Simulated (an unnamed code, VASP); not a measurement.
**Cross-check of In2Se3 (P6_1) between VASP and the unnamed code**

Wanted: the spread between two codes on one cell, functional and k mesh. Of the first pair: The structure shown is the start of the unnamed-code relaxation below; VASP solves that cell, so the two are compared at the walk's first step.

Calculated with the unnamed code; plane waves, with VASP 6.6.1 beside it; LDA.

### Step 1. Starting point

The structure is hexagonal, space group P6_1 (No. 169). The conventional cell has a = 7.274 Å, b = 7.274 Å, c = 19.543 Å, α = 90.00°, β = 90.00°, γ = 120.00°. Nearest to In lie 4 Se at 2.57 to 2.64 Å. In has 5 Se at 2.61 to 2.92 Å nearest. Nearest to Se lie 3 In at 2.61 to 2.66 Å. Nearest to Se lie 3 In at 2.57 to 2.92 Å. Se has 3 In at 2.59 to 2.86 Å nearest. Farther neighbours and most contacts between anions are not listed.

### Step 2. The unnamed code: relaxation, LDA

The unnamed code runs on its default PAW (the set named soft_2) files.

The two programs are compared at the cell with which this relaxation starts, whose forces are those of its first step.

Input file input.yaml:

```yaml
crystal:
  lattice:
    - [7.2735709, 0.0, 0.0]
    - [-3.6367854, 6.2990972, 0.0]
    - [0.0, 0.0, 19.54254]
  atoms:
    - { symbol: In, position: [0.32952769, 0.98666716, 0.0004105] }
    - { symbol: In, position: [0.01333284, 0.34286053, 0.33374383] }
    - { symbol: In, position: [0.00819173, 0.69670816, 0.47191797] }
    - { symbol: In, position: [0.99180827, 0.30329184, 0.97191797] }
    - { symbol: In, position: [0.98666716, 0.65713947, 0.83374383] }
    - { symbol: In, position: [0.34286053, 0.32952769, 0.16707717] }
    - { symbol: In, position: [0.65713947, 0.67047231, 0.66707717] }
    - { symbol: In, position: [0.67047231, 0.01333284, 0.5004105] }
    - { symbol: In, position: [0.31148357, 0.00819173, 0.63858464] }
    - { symbol: In, position: [0.30329184, 0.31148357, 0.8052513] }
    - { symbol: In, position: [0.68851643, 0.99180827, 0.13858464] }
    - { symbol: In, position: [0.69670816, 0.68851643, 0.3052513] }
    - { symbol: Se, position: [0.69011594, 0.03429116, 0.63546099] }
    - { symbol: Se, position: [0.63774222, 0.66767618, 0.45349885] }
    - { symbol: Se, position: [0.93305144, 0.27813096, 0.82662768] }
    - { symbol: Se, position: [0.97006604, 0.63774222, 0.62016552] }
    - { symbol: Se, position: [0.34417522, 0.30988406, 0.30212766] }
    - { symbol: Se, position: [0.06694856, 0.72186904, 0.32662768] }
    - { symbol: Se, position: [0.96570884, 0.65582478, 0.96879432] }
    - { symbol: Se, position: [0.66767618, 0.02993396, 0.28683218] }
    - { symbol: Se, position: [0.30988406, 0.96570884, 0.13546099] }
    - { symbol: Se, position: [0.27813096, 0.34507952, 0.65996101] }
    - { symbol: Se, position: [0.65492048, 0.93305144, 0.99329435] }
    - { symbol: Se, position: [0.34507952, 0.06694856, 0.49329435] }
    - { symbol: Se, position: [0.65582478, 0.69011594, 0.80212766] }
    - { symbol: Se, position: [0.33232382, 0.97006604, 0.78683218] }
    - { symbol: Se, position: [0.72186904, 0.65492048, 0.15996101] }
    - { symbol: Se, position: [0.36225778, 0.33232382, 0.95349885] }
    - { symbol: Se, position: [0.02993396, 0.36225778, 0.12016552] }
    - { symbol: Se, position: [0.03429116, 0.34417522, 0.46879432] }
basis:
  ecutwfc: 420
  xc_grid: 2
hamiltonian:
  xc: lda
kpoints:
  mp_grid: { grid: [4, 4, 2] }
scf:
  occupations: { method: fermi_dirac, width: 0.01 }
  max_iter: 150
output:
  forces: true
  stress: true
relax:
  f_tol: 0.01
  max_steps: 60
  cell: {}
checkpoint:
  write: "../lda.run"
  compress: false
  write_wavefunctions: false
  write_every: 100000
```

Started as:

```sh
dft run input.yaml --threads 4 --pin off --max-ram 5652MiB --backend cpu --events-out ev --progress --plain --runs-dir out
```

Numbers of over 12 decimals in the logs are rounded to 6 here.

The log of the run:

```text
Engine: dft, aarch64-unknown-linux-gnu
Pseudopotentials: kind: paw
Pseudopotential: In, paw, valence charge 13, recommended cutoff 420 eV (normal), In.paw
Pseudopotential: Se, paw, valence charge 16, recommended cutoff 420 eV (normal), Se.paw
Functional definition: SPW92
  exchange = slater_x
  correlation = pw_c
Crystal: 30 atoms, lattice volume = 895.379 Å³
Basis set: ecut = 420 eV, 17441 PW (Γ), exchange–correlation on 100×100×270 points (8 copies of the dense FFT grid, shifted against one another)
Bands: 267, of which v1, the nominal top of the filled ones, is band 222 counted from 1 (221 counted from 0)
Symmetry: 6 space group operations
Space group: P61 (ITA 169), of the structure as read, at distance tolerance 9.6e-5 Å
k-points: 8 of 32
Non-local potential: In, projectors of the file, l = 0: 2, l = 1: 2, l = 2: 2, l = 3: 2
Non-local potential: Se, projectors of the file, l = 0: 2, l = 1: 2, l = 2: 3, l = 3: 1
PAW form: soft (Blöchl's): semilocal exchange-correlation on the pseudo side does not see the compensation charge
PAW frozen core: In, regenerated for the run's functional, and the local potential with it (the file was generated under x = pbe(κ = 0.804, μ = 0.219515), c = pbe(β = 0.066725))
PAW frozen core: Se, regenerated for the run's functional, and the local potential with it (the file was generated under x = pbe(κ = 0.804, μ = 0.219515), c = pbe(β = 0.066725))
PAW one-centre angular grid: In, 590 points (default); XC on 64 Gauss nodes
PAW one-centre angular grid: Se, 590 points (default); XC on 64 Gauss nodes
Initial density: superposition of atomic densities (neutral atoms: chi_scale 0, normalization atom), corrected by the library's trained network
Initial wavefunctions: pseudopotential atomic-orbital guess
Functional: x = slater, c = lda
SCF iter   1: F=—  HF=-162398.533684 eV  |F-HF|=—  |Δ(HF+E_count)|=         —  Δρ=6.27e-3  dr2=2.22e-1  ethr=1.77e-3  ⟨swp⟩=6.0  Hψ=8251  notcnv=0
preconditioner: auto → Resta (q_TF=auto, 2.427 Å⁻¹)  ε∞=3.3  [insulator: Δε(μ)=0.863 eV  Ē_g=13.395 eV  σ=0.010 eV  W_gap=1.00  n_scr=212 (ndim 8)  ℏωp=20.2 eV  f_vac=0.138  D(μ)=0.00/eV (n_scr^D=0)  ε∞_Penn≈3.3]
SCF iter   2: F=—  HF=-162398.467771 eV  |F-HF|=—  |Δ(HF+E_count)|=   6.59e-2  Δρ=2.79e-3  dr2=4.34e-2  ethr=5.00e-5  ⟨swp⟩=2.0  Hψ=3568  notcnv=0  defer=312
SCF iter   3: F=—  HF=-162398.457351 eV  |F-HF|=—  |Δ(HF+E_count)|=   1.04e-2  Δρ=6.01e-4  dr2=2.66e-3  ethr=9.78e-6  ⟨swp⟩=2.0  Hψ=2848  notcnv=0  defer=312
SCF iter   4: F=—  HF=-162398.457085 eV  |F-HF|=—  |Δ(HF+E_count)|=   2.67e-4  Δρ=1.33e-4  dr2=1.92e-4  ethr=5.99e-7  ⟨swp⟩=2.0  Hψ=3360  notcnv=0  defer=312
SCF iter   5: F=—  HF=-162398.457066 eV  |F-HF|=—  |Δ(HF+E_count)|=   1.83e-5  Δρ=4.74e-5  dr2=2.66e-5  ethr=4.33e-8  ⟨swp⟩=2.0  Hψ=3360  notcnv=0  defer=312
SCF iter   6: F=—  HF=-162398.457036 eV  |F-HF|=—  |Δ(HF+E_count)|=   3.05e-5  Δρ=1.41e-5  dr2=3.13e-6  ethr=5.99e-9  ⟨swp⟩=2.0  Hψ=3360  notcnv=0  defer=312
SCF iter   7: F=—  HF=-162398.457037 eV  |F-HF|=—  |Δ(HF+E_count)|=   1.01e-6  Δρ=5.44e-6  dr2=4.69e-7  ethr=7.04e-10  ⟨swp⟩=2.0  Hψ=3600  notcnv=0  defer=312
SCF iter   8: F=-162398.457037 eV  HF=-162398.457037 eV  |F-HF|=8.67e-9  |Δ(HF+E_count)|=   3.77e-8  Δρ=1.79e-6  dr2=4.01e-8  ethr=2.25e-11  ⟨swp⟩=4.0  Hψ=7496  notcnv=0
SCF 1 converged in 8 iterations: F = -162398.457037 eV  dr2 = 4.01e-8
  greatest PAW one-centre occupation: 1.000 electrons in one spin orbital (limit 2), on the Se atom at site 29 (counted from 0), in its partial waves of l = 2
relax step   1: F+E_penalty+E_count = -162398.45703694 eV  Δ(F+E_penalty+E_count) = +0.000e0 eV  max|allowed force component| = 8.931e-2 eV/Å  Δτ_max = 0.0000 Å  P = -2.349 GPa  Ω = 895.379 Å³  (8 SCF iters, dr2 threshold 1.00e-7 eV, accepted)
[...]
relax step   7: F+E_penalty+E_count = -162398.99757986 eV  Δ(F+E_penalty+E_count) = -3.057e-3 eV  max|allowed force component| = 6.258e-3 eV/Å  Δτ_max = 0.0195 Å  P = +0.002 GPa  Ω = 820.332 Å³  energy of the carried Pulay correction = +1.332e-2 eV  (6 SCF iters, dr2 threshold 1.37e-7 eV, accepted)
[...]
relax step   8: F+E_penalty+E_count = -162398.98477501 eV  Δ(F+E_penalty+E_count) = +1.280e-2 eV  max|allowed force component| = 6.292e-3 eV/Å  Δτ_max = 0.0000 Å  P = -0.000 GPa  Ω = 820.332 Å³  stress off target by 8.99e-3 GPa  SCF on the basis re-selected at this cell (its energy is not comparable with the rows above)  (6 SCF iters)
basis re-selected at this cell: Δ(F+E_penalty+E_count) = +1.280e-2 eV, ΔP = -0.003 GPa vs the last step (what re-selecting the basis moved, of the pressure what is left beyond the Pulay correction that the steps carried, after the strain that the cell walked since its last selection, with what the two solves' SCF thresholds leave and, on support functions, any second-order correction that the steps lacked; it is no measure of the basis error at this ecutwfc). The dense FFT grid was sized anew with the basis: this SCF ran on 48×48×128 points, the steps before it on 50×50×135, so part of this shift can come from that change (see relax.cell in the input reference). [rest of the remark cut]
SCF converged after 6 iterations
Free energy (F): -162398.984775 eV
Harris-Foulkes:  -162398.984775 eV  (|F-HF|=5.82e-11)
Internal energy: -162398.984775 eV  (E = F + TS)
E sigma→0 (E₀):  -162398.984775 eV
Fermi energy:    7.359093 eV
--- Per-component energies (eV) ---
  E_band       = -7798.980778
  E_kinetic    = 5080.152634
  E_local      = -61753.074047  (includes V_loc(G=0)·N_el)
  E_nonlocal   = -6152.787280
  E_hartree    = 28915.304677
  E_xc         = -4423.651853
  E_vxc        = -2982.629073  (∫ρ·V_xc dr)
  E_paw        = -81086.288744  (= ΣΔE_a)
  E_vpaw       = 178.758652  (= ΣTr[D̂ρ^β])
  E_aug_tail   = -0.010527  (compensation charges beyond the density's cutoff)
  E_ewald      = -43021.956593
  E_core_change = 43.326958  (= ΣΔE_core)
  E_smearing   = -0.000000  (= −TS)
  E_closure    = 0.000000  (closes the sum)
  Σ components = -162398.984775   (vs F -162398.984775, Δ=0.00e0)
--- Forces (eV/Å), atoms counted from 1 ---
  atom   1  In    -0.00109086    -0.00007677     0.00390554
  atom   2  In     0.00061192    -0.00090633     0.00390554
  atom   3  In    -0.00529356    -0.00341483    -0.00190838
  atom   4  In     0.00529356     0.00341483    -0.00190838
  atom   5  In    -0.00061192     0.00090633     0.00390554
  atom   6  In    -0.00047895    -0.00098310     0.00390554
  atom   7  In     0.00047895     0.00098310     0.00390554
  atom   8  In     0.00109086     0.00007677     0.00390554
  atom   9  In     0.00031055    -0.00629178    -0.00190838
  atom  10  In     0.00560411    -0.00287694    -0.00190838
  atom  11  In    -0.00031055     0.00629178    -0.00190838
  atom  12  In    -0.00560411     0.00287694    -0.00190838
  atom  13  Se    -0.00391570     0.00463750    -0.00587023
  atom  14  Se     0.00116976    -0.00281822     0.00111102
  atom  15  Se    -0.00237682     0.00134700     0.00276208
  atom  16  Se     0.00302554    -0.00039607     0.00111102
  atom  17  Se     0.00597404     0.00107234    -0.00587023
  atom  18  Se     0.00237682    -0.00134700     0.00276208
  atom  19  Se    -0.00205835    -0.00570984    -0.00587023
  atom  20  Se    -0.00185577    -0.00242216     0.00111102
  atom  21  Se     0.00391570    -0.00463750    -0.00587023
  atom  22  Se    -0.00002188     0.00273189     0.00276208
  atom  23  Se    -0.00235495    -0.00138489     0.00276208
  atom  24  Se     0.00235495     0.00138489     0.00276208
  atom  25  Se    -0.00597404    -0.00107234    -0.00587023
  atom  26  Se     0.00185577     0.00242216     0.00111102
  atom  27  Se     0.00002188    -0.00273189     0.00276208
  atom  28  Se    -0.00116976     0.00281822     0.00111102
  atom  29  Se    -0.00302554     0.00039607     0.00111102
  atom  30  Se     0.00205835     0.00570984    -0.00587023
  max |Σ_I F_I| component: 1.80e-7 eV/Å
--- Stress (GPa, compression-positive) ---
        0.003881      -0.000000      -0.000000
        0.000000       0.003881      -0.000000
       -0.000000      -0.000000      -0.008989
  P = ⅓ Tr σ = -0.0004 GPa (-0.004 kbar)
--- Relaxed structure (7 steps of the walk, 7 accepted, 1 SCFs on fresh bases) ---
  F+E_penalty+E_count = -162398.98477501 eV   max|allowed force component| = 6.292e-3 eV/Å   (the final SCF, on the basis selected at the relaxed cell)
  cell:  # Å, volume = 820.3320 Å³
    - [7.044097, -2.795677163288982e-8, 0]
    - [-3.522048, 6.100367, 0]
    - [0, 0, 19.090108]
  atoms:
    - { symbol: In, position: [0.324702, 0.979858, -0.000911324] }
    - { symbol: In, position: [0.020142, 0.344843, 0.332422] }
    - { symbol: In, position: [0.013320, 0.699921, 0.472585] }
    - { symbol: In, position: [0.986680, 0.300079, 0.972585] }
    - { symbol: In, position: [0.979858, 0.655157, 0.832422] }
    - { symbol: In, position: [0.344843, 0.324702, 0.165755] }
    - { symbol: In, position: [0.655157, 0.675298, 0.665755] }
    - { symbol: In, position: [0.675298, 0.020142, 0.499089] }
    - { symbol: In, position: [0.313399, 0.013320, 0.639251] }
    - { symbol: In, position: [0.300079, 0.313399, 0.805918] }
    - { symbol: In, position: [0.686601, 0.986680, 0.139251] }
    - { symbol: In, position: [0.699921, 0.686601, 0.305918] }
    - { symbol: Se, position: [0.705479, 0.054771, 0.635872] }
    - { symbol: Se, position: [0.629394, 0.658050, 0.454408] }
    - { symbol: Se, position: [0.915152, 0.263705, 0.825963] }
    - { symbol: Se, position: [0.971343, 0.629394, 0.621075] }
    - { symbol: Se, position: [0.349292, 0.294521, 0.302538] }
    - { symbol: Se, position: [0.084848, 0.736295, 0.325963] }
    - { symbol: Se, position: [0.945229, 0.650708, 0.969205] }
    - { symbol: Se, position: [0.658050, 0.028657, 0.287742] }
    - { symbol: Se, position: [0.294521, 0.945229, 0.135872] }
    - { symbol: Se, position: [0.263705, 0.348552, 0.659296] }
    - { symbol: Se, position: [0.651448, 0.915152, 0.992629] }
    - { symbol: Se, position: [0.348552, 0.084848, 0.492629] }
    - { symbol: Se, position: [0.650708, 0.705479, 0.802538] }
    - { symbol: Se, position: [0.341950, 0.971343, 0.787742] }
    - { symbol: Se, position: [0.736295, 0.651448, 0.159296] }
    - { symbol: Se, position: [0.370606, 0.341950, 0.954408] }
    - { symbol: Se, position: [0.028657, 0.370606, 0.121075] }
    - { symbol: Se, position: [0.054771, 0.349292, 0.469205] }
```

Elapsed: 6.8 min, on 4 threads of Arm Neoverse V2, shared host; peak memory 4.5 GiB.

(Part 1 of 3 ends here.)

[Lines on the potential files, build, host, timing and source positions are cut from VASP's logs without a mark.]

[Logs are printed without paths, hosts, clocks, repeated set-up lines and the standing remarks that a program may print on its own settings, such as how far it seeks lower states.]

[Hosts, paths, dates, database ids (printed as entryN), source tags and the programs' standing remarks are cut or masked in the printed files.]

[VASP runs that did not converge can be left out without a line of their own.]
